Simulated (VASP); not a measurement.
## HgPd: electric field gradients with PBEsol

Crystal: HgPd.

```
Hg Pd
1.0
     2.98900    0.00000    0.00000
     0.00000    2.98900    0.00000
     0.00000    0.00000    3.64210
Hg Pd
1 1
Cartesian
  0.0000 0.0000 0.0000
  1.4945 1.4945 1.8211
```

```
Program                : VASP 6.6.1
Task                   : electric field gradients
Functional             : PBEsol
Potentials or basis    : VASP PAW PBE potentials, release 64 (Hg, Pd)
Cutoff                 : 520 eV
k mesh                 : 11 × 11 × 9
Occupations            : fermi-dirac, width 0.05 eV
Spin                   : no spin polarisation
Dipole correction      : no
Further INCAR settings : ALGO = Normal; EDIFF = 1e-08; NBANDS = 18
```

```json
{"Pressure": "8.1 GPa", "Band gap on the k mesh": "zero (bands 11 and 12 overlap by 3.54 eV)", "Largest electric field gradient by atom": "Hg -84.8; Pd +18.5 V/Å²"}
```

Stress tensor (GPa, compression positive):
```
7.76 0.00 0.00
0.00 7.76 0.00
0.00 0.00 8.65
```

Levels at points of the mesh, in eV from the Fermi level:
| k point | band 9 | band 10 | band 11 | band 12 | band 13 | band 14 |
| --- | --- | --- | --- | --- | --- | --- |
| (0.00, 0.00, 0.00) | -1.54 | -1.54 | -1.42 | 2.67 | 8.27 | 8.27 |

Electric field gradients, principal values (V/Å²):
```tsv
atom	least	middle	greatest (by size)
1 Hg	42.389	42.389	-84.779
2 Pd	-9.230	-9.230	18.460
```

It took 16 s on 1 thread of Intel(R) Xeon(R) 6975P-C (Granite Rapids), on a shared host, peak memory 0.19 GiB.

Caveat: the cell stands under pressure; without QUAD_EFG the Cq values of the log hold for a quadrupole moment of 1 mb, not for the nuclei; the PAW data sets were made with another functional, which shifts forces and pressure a little; spin-orbit coupling is left out, which moves the levels of the heavy elements.
